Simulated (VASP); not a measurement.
# CuPd (R-3m) in VASP: single point with PBEsol

Aim: the single point of CuPd with PBEsol.

Program: VASP 6.6.1. These are calculated values, not measurements. Logs are shortened: lines on timing, memory, paths and dates and some standing lists are left out, and cuts for length are marked.

## (1) The cell of the first run

The structure is trigonal, space group R-3m (No. 166). Conventional cell: a = 2.682 Å, b = 2.682 Å, c = 12.621 Å, α = 90.00°, β = 90.00°, γ = 120.00°. Cu (site symmetry -3m) has 6 Pd at 2.61 Å and 6 Cu at 2.68 Å within 3.4 Å. Pd (site symmetry -3m) has 6 Cu at 2.61 Å and 6 Pd at 2.68 Å within 3.4 Å.

## (2) Single point, PBEsol

INCAR reads:

```
PREC = Accurate
ENCUT = 520
EDIFF = 1E-6
ISMEAR = 1
SIGMA = 0.05
LREAL = F
LASPH = T
NELM = 80
ALGO = Normal
ISIF = 2
LWAVE = F
LCHARG = F
GGA = PS
NBANDS = 18
```

KPOINTS reads:

```
Automatic mesh
0
Gamma
  19 19 19
```

POSCAR reads:

```
CuPd
1.0
    1.3411499146      0.7743132642      4.2068704547
   -1.3411499146      0.7743132642      4.2068704547
    0.0000000000     -1.5486265285      4.2068704547
Cu Pd
1 1
Direct
    0.0000000000      0.0000000000      0.0000000000
    0.5000000000      0.5000000000      0.5000000000
```

Potentials or basis: VASP PAW PBE potentials, release 64 (Cu, Pd).

Command:

```
> cat potpaw_PBE.64/Cu/POTCAR potpaw_PBE.64/Pd/POTCAR > POTCAR
> mpirun -np 1 vasp_std > vasp.out
```

OUTCAR:

```text
PREC = Accurate
   ENCUT = 520
   EDIFF = 1E-6
   ISMEAR = 1
   LREAL = F
   LASPH = T
   NELM = 80
   ISIF = 2
   GGA = PS

 ion  position               nearest neighbor table
   1  0.000  0.000  0.000-   2 2.61   2 2.61   2 2.61   2 2.61   2 2.61   2 2.61
   2  0.500  0.500  0.500-   1 2.61   1 2.61   1 2.61   1 2.61   1 2.61   1 2.61

  LATTYP: Found a trigonal (rhomboedric) cell.
 ALAT       =     4.4828565834
 COS(alpha) =     0.8209909622

  Lattice vectors:

 A1 = (   1.3411499146,   0.7743132642,   4.2068704547)
 A2 = (  -1.3411499146,   0.7743132642,   4.2068704547)
 A3 = (   0.0000000000,  -1.5486265285,   4.2068704547)

Analysis of symmetry for initial positions (statically):
=====================================================================
 Subroutine PRICEL returns:
 Original cell was already a primitive cell.

 Routine SETGRP: Setting up the symmetry group for a
 trigonal (rhombohedral) supercell.

 Subroutine GETGRP returns: Found 12 space group operations
 (whereof 12 operations were pure point group operations)
 out of a pool of 12 trial point group operations.

The static configuration has the point symmetry D_3d.

Analysis of symmetry for dynamics (positions and initial velocities):
=====================================================================
 Subroutine PRICEL returns:
 Original cell was already a primitive cell.

 Routine SETGRP: Setting up the symmetry group for a
 trigonal (rhombohedral) supercell.

 Subroutine GETGRP returns: Found 12 space group operations
 (whereof 12 operations were pure point group operations)
 out of a pool of 12 trial point group operations.

The dynamic configuration has the point symmetry D_3d.

 Subroutine INISYM returns: Found 12 space group operations
 (whereof 12 operations are pure point group operations),
 and found     1 'primitive' translations

----------------------------------------------------------------------------------------

                                     Primitive cell

  volume of cell :      26.2123

  direct lattice vectors                    reciprocal lattice vectors
     1.341149915  0.774313264  4.206870455     0.372814399  0.215244494  0.079235464
    -1.341149915  0.774313264  4.206870455    -0.372814399  0.215244494  0.079235464
     0.000000000 -1.548626529  4.206870455     0.000000000 -0.430488988  0.079235464

  length of vectors
     4.482856583  4.482856583  4.482856583     0.437720262  0.437720262  0.437720262

  position of ions in fractional coordinates (direct lattice)
     0.000000000  0.000000000  0.000000000
     0.500000000  0.500000000  0.500000000

  ion indices of the primitive-cell ions
   primitive index   ion index
                 1           1
                 2           2

----------------------------------------------------------------------------------------

 KPOINTS: Automatic mesh

Automatic generation of k-mesh.
 Grid dimensions read from file:
 generate k-points for:   19   19   19

 Generating k-lattice:

  Cartesian coordinates                     Fractional coordinates (reciprocal lattice)
     0.019621810  0.011328658  0.004170288     0.052631579 -0.000000000  0.000000000
    -0.019621810  0.011328658  0.004170288    -0.000000000  0.052631579  0.000000000
     0.000000000 -0.022657315  0.004170288     0.000000000  0.000000000  0.052631579

  Length of vectors
     0.023037909  0.023037909  0.023037909

  Shift w.r.t. Gamma in fractional coordinates (k-lattice)
     0.000000000  0.000000000  0.000000000

 Subroutine IBZKPT returns following result:
 ===========================================

 Found    670 irreducible k-points:

 Following reciprocal coordinates:
            Coordinates               Weight
  0.000000  0.000000  0.000000      1.000000
  0.052632 -0.000000 -0.000000      6.000000
  0.105263 -0.000000 -0.000000      6.000000
  0.157895 -0.000000 -0.000000      6.000000
  0.210526  0.000000  0.000000      6.000000
  0.263158  0.000000  0.000000      6.000000
[... 16 lines left out ...]
 -0.315789  0.052632 -0.000000     12.000000
 -0.263158  0.052632 -0.000000     12.000000
 [... further k-points ...]
   k-points           NKPTS =    670   k-points in BZ     NKDIM =    670   number of bands    NBANDS=     18
   number of dos      NEDOS =    301   number of ions     NIONS =      2
   total plane-waves  NPLWV =  46656
   dimension x,y,z NGX =    36 NGY =   36 NGZ =   36
   dimension x,y,z NGXF=    72 NGYF=   72 NGZF=   72
   ions per type =               1   1
   NGX,Y,Z   is equivalent  to a cutoff of  13.35, 13.35, 13.35 a.u.
   NGXF,Y,Z  is equivalent  to a cutoff of  26.70, 26.70, 26.70 a.u.
 SYSTEM =  unknown system
   PREC   = accura    normal or accurate (medium, high low for compatibility)
   ISTART =      0    job   : 0-new  1-cont  2-samecut
   ICHARG =      2    charge: 1-file 2-atom 10-const
   ISPIN  =      1    spin polarized calculation?
   LNONCOLLINEAR =      F non collinear calculations
   LSORBIT =      F    spin-orbit coupling
   LASPH  =      T    aspherical Exc in radial PAW
   ENCUT  =  520.0 eV  38.22 Ry    6.18 a.u.   8.34  8.34  8.34*2*pi/ulx,y,z
   NELM   =     80;   NELMIN=  2; NELMDL= -5     # of ELM steps
   EDIFF  = 0.1E-05   stopping-criterion for ELM
   LREAL  =      F    real-space projection
   EDIFFG = 0.1E-04   stopping-criterion for IOM
   NSW    =      0    number of steps for IOM
   IBRION =     -1    ionic relax: 0-MD 1-quasi-New 2-CG
   NFREE  =      0    steps in history (QN), initial steepest desc. (CG)
   ISIF   =      2    stress and relaxation
   ISYM   =      2    0-nonsym 1-usesym 2-fastsym
   POTIM  = 0.5000    time-step for ionic-motion
   TEBEG  =    0.0;   TEEND  =   0.0 temperature during run
   PSTRESS=    0.0 pullay stress
   NELECT =      21.0000    total number of electrons
   NUPDOWN=      -1.0000    fix difference up-down
   EMIN   =  10.00;   EMAX   =-10.00  energy-range for DOS
   EFERMI =   0.00;   METHOD = LEGACY
   ISMEAR =     1;   SIGMA  =   0.05  broadening in eV -4-tet -1-fermi 0-gaus
   EFERMI_NEDOS =   21; number of points for ismear=-14 and -15
   IALGO  =     38    algorithm
   IMIX   =      4    mixing-type and parameters
     AMIX     =   0.40;   BMIX     =  1.00
     AMIX_MAG =   1.60;   BMIX_MAG =  1.00
  volume/ion in A,a.u.               =      13.11        88.44
  Fermi-wavevector in a.u.,A,eV,Ry     =   1.520477  2.873284 31.454624  2.311850
  Thomas-Fermi vector in A             =   2.629322
   LORBIT       =      0    0 simple, 1 ext, 2 COOP (PROOUT), +10 PAW based schemes
   GGA     = PS    functional components
   LHFCALC =     F    Hartree Fock is set to
   AEXX    =    0.0000 exact exchange contribution
   IVDW    =     0    specifies the selected vdW correction
   LEPSILON=     F    determine dielectric tensor
   LRPA    =     F    only Hartree local field effects (RPA)
 non-spin polarized calculation
 Methfessel and Paxton  Order N= 1 SIGMA  =   0.05
  energy-cutoff  :      520.00
  volume of cell :       26.21
 maximum number of plane-waves:       720
 NGX is ok and might be reduce to    36
   NGX = 17   NGY = 17   NGZ = 17

 number of electron      21.0000006 magnetization

 Free energy of the ion-electron system (eV)
  ---------------------------------------------------
  ext. energy  EPLUGINS =         0.00000000
  ---------------------------------------------------
  free energy    TOTEN  =       -10.45264004 eV

  energy without entropy =      -10.45242904  energy(sigma->0) =      -10.45256971

 E-fermi :   8.7246     XC(G=0): -13.2284

 val. band max:        8.7223689807   @ k =  -0.2105   0.2105   0.2105
 cond. band min:       8.7272435682   @ k =  -0.3684   0.1579   0.1053
 fundamental gap:      0.0048745874
 Fermi energy:         8.7246067298

 k-point     1 :       0.0000    0.0000    0.0000
  band No.  band energies     occupation
      1       0.5058      2.00000
      2       3.4525      2.00000
      3       5.6334      2.00000
      4       5.6334      2.00000
      5       6.1326      2.00000
      6       6.1326      2.00000
[... 10 lines left out ...]
     17      28.7195      0.00000
     18      32.9756      0.00000

 k-point     2 :       0.0526   -0.0000   -0.0000
  band No.  band energies     occupation
      1       0.5962      2.00000
      2       3.5191      2.00000
      3       5.5909      2.00000
      4       5.6875      2.00000
      5       6.0960      2.00000
      6       6.1539      2.00000
[... 10 lines left out ...]
     17      28.5541      0.00000
     18      32.1540      0.00000

 k-point     3 :       0.1053   -0.0000   -0.0000
  band No.  band energies     occupation
      1       0.8625      2.00000
      2       3.7094      2.00000
      3       5.4738      2.00000
      4       5.8402      2.00000
      5       5.9818      2.00000
      6       6.2184      2.00000
[... 10 lines left out ...]
     17      28.3290      0.00000
     18      30.7592      0.00000

 k-point     4 :       0.1579   -0.0000   -0.0000
  band No.  band energies     occupation
      1       1.2901      2.00000
      2       3.9856      2.00000
      3       5.3220      2.00000
      4       5.7780      2.00000
      5       6.0544      2.00000
      6       6.3352      2.00000
[... 10 lines left out ...]
     17      27.9470      0.00000
     18      29.5578      0.00000

 k-point     5 :       0.2105    0.0000    0.0000
  band No.  band energies     occupation
      1       1.8506      2.00000
      2       4.2435      2.00000
      3       5.2319      2.00000
      4       5.4946      2.00000
      5       6.2505      2.00000
      6       6.3688      2.00000
[... 10 lines left out ...]
     17      27.4226      0.00000
     18      29.2198      0.00000

 k-point     6 :       0.2632    0.0000    0.0000
  band No.  band energies     occupation
      1       2.4926      2.00000
      2       4.3132      2.00000
      3       5.1435      2.00000
      4       5.3995      2.00000
      5       6.1477      2.00000
      6       6.3921      2.00000
[... 10 lines left out ...]
     17      26.9053      0.00000
     18      28.8060      0.00000

 k-point     7 :       0.3158   -0.0000   -0.0000
  band No.  band energies     occupation
      1       3.1115      2.00000
      2       4.2539      2.00000
      3       4.8913      2.00000
      4       5.6302      2.00000
      5       6.0101      2.00000
      6       6.3182      2.00000
[... 10 lines left out ...]
     17      26.4282      0.00000
     18      27.6790      0.00000

 k-point     8 :       0.3684   -0.0000   -0.0000
  band No.  band energies     occupation
      1       3.4871      2.00000
      2       4.2805      2.00000
      3       4.7764      2.00000
      4       5.7245      2.00000
      5       5.9708      2.00000
      6       6.2737      2.00000
[... 10 lines left out ...]
     17      25.9859      0.00000
     18      26.6909      0.00000
[... 229 lines left out ...]
     17      24.7926      0.00000
     18      25.2380      0.00000

 k-point    20 :      -0.4737    0.0526    0.0000
  band No.  band energies     occupation
      1       3.5843      2.00000
      2       4.2734      2.00000
      3       5.1664      2.00000
      4       5.6693      2.00000
      5       5.8920      2.00000
      6       6.2552      2.00000
[... 10 lines left out ...]
     17      24.5012      0.00000
     18      24.9896      0.00000

 k-point    21 :      -0.4211    0.0526    0.0000
  band No.  band energies     occupation
      1       3.5915      2.00000
      2       4.3158      2.00000
      3       4.9963      2.00000
      4       5.7101      2.00000
      5       5.9102      2.00000
      6       6.2518      2.00000
[... 10 lines left out ...]
     17      25.1209      0.00000
     18      25.6003      0.00000

 k-point    22 :      -0.3684    0.0526    0.0000
  band No.  band energies     occupation
      1       3.5893      2.00000
      2       4.3741      2.00000
      3       4.7229      2.00000
      4       5.7349      2.00000
      5       5.9675      2.00000
      6       6.2012      2.00000
[... 10 lines left out ...]
     17      25.6102      0.00000
     18      26.7807      0.00000

 k-point    23 :      -0.3158    0.0526   -0.0000
  band No.  band energies     occupation
      1       3.3801      2.00000
      2       4.3065      2.00000
      3       4.7208      2.00000
      4       5.6928      2.00000
      5       6.0229      2.00000
      6       6.1800      2.00000
[... 10 lines left out ...]
     17      26.2610      0.00000
     18      27.6249      0.00000

 k-point    24 :      -0.2632    0.0526   -0.0000
  band No.  band energies     occupation
      1       2.8393      2.00000
      2       4.3318      2.00000
      3       4.9466      2.00000
      4       5.4850      2.00000
      5       6.0980      2.00000
      6       6.2500      2.00000
[... 10 lines left out ...]
     17      26.9723      0.00000
     18      28.2692      0.00000

 [... further k-points ...]

------------------------ aborting loop because EDIFF is reached ----------------------------------------

  FORCE on cell =-STRESS in cart. coord.  units (eV):
  Direction    XX          YY          ZZ          XY          YZ          ZX
  --------------------------------------------------------------------------------------
  -------------------------------------------------------------------------------------
  Total        0.0229298      0.0229298      0.0387643     -0.0000000     -0.0000000      0.0000000
  in kB        1.4015427      1.4015427      2.3693980     -0.0000000     -0.0000000      0.0000000
  external PRESSURE =       1.7241611 kB  Pullay stress =       0.0000000 kB

 VOLUME and BASIS-vectors are now :
 -----------------------------------------------------------------------------
  energy-cutoff  :      520.00
  volume of cell :       26.21
      direct lattice vectors                 reciprocal lattice vectors
     1.341149915  0.774313264  4.206870455     0.372814399  0.215244494  0.079235464
    -1.341149915  0.774313264  4.206870455    -0.372814399  0.215244494  0.079235464
     0.000000000 -1.548626529  4.206870455     0.000000000 -0.430488988  0.079235464

 POSITION                                       TOTAL-FORCE (eV/Angst)
 -----------------------------------------------------------------------------------
      0.00000      0.00000      0.00000         0.000000      0.000000      0.000000
      0.00000     -0.00000      6.31031         0.000000     -0.000000     -0.000000
 -----------------------------------------------------------------------------------
    total drift:                                0.000000     -0.000000      0.000000

  FREE ENERGIE OF THE ION-ELECTRON SYSTEM (eV)
  ---------------------------------------------------
  free  energy   TOTEN  =       -10.4526400429 eV

  energy  without entropy=      -10.4524290445  energy(sigma->0) =      -10.45256971
```

Run time: 7 min. Hardware: 1 thread of Intel Xeon Platinum 8488C (Sapphire Rapids), shared host; peak memory 0.48 GiB.

Results:

| Item | Value |
| --- | --- |
| Free energy | -10.4526 eV |
| Pressure | 0.2 GPa |
| Band gap on the k mesh | zero (an odd number of electrons rules out a gap without spin polarisation) |

Levels at points of the mesh, in eV from the Fermi level:
| k point | band 9 | band 10 | band 11 | band 12 | band 13 | band 14 |
| --- | --- | --- | --- | --- | --- | --- |
| (0.00, 0.00, 0.00) | -1.56 | -0.42 | -0.42 | 0.51 | 6.55 | 17.36 |

Caveat: the PAW data sets were made with another functional, which shifts forces and pressure a little.
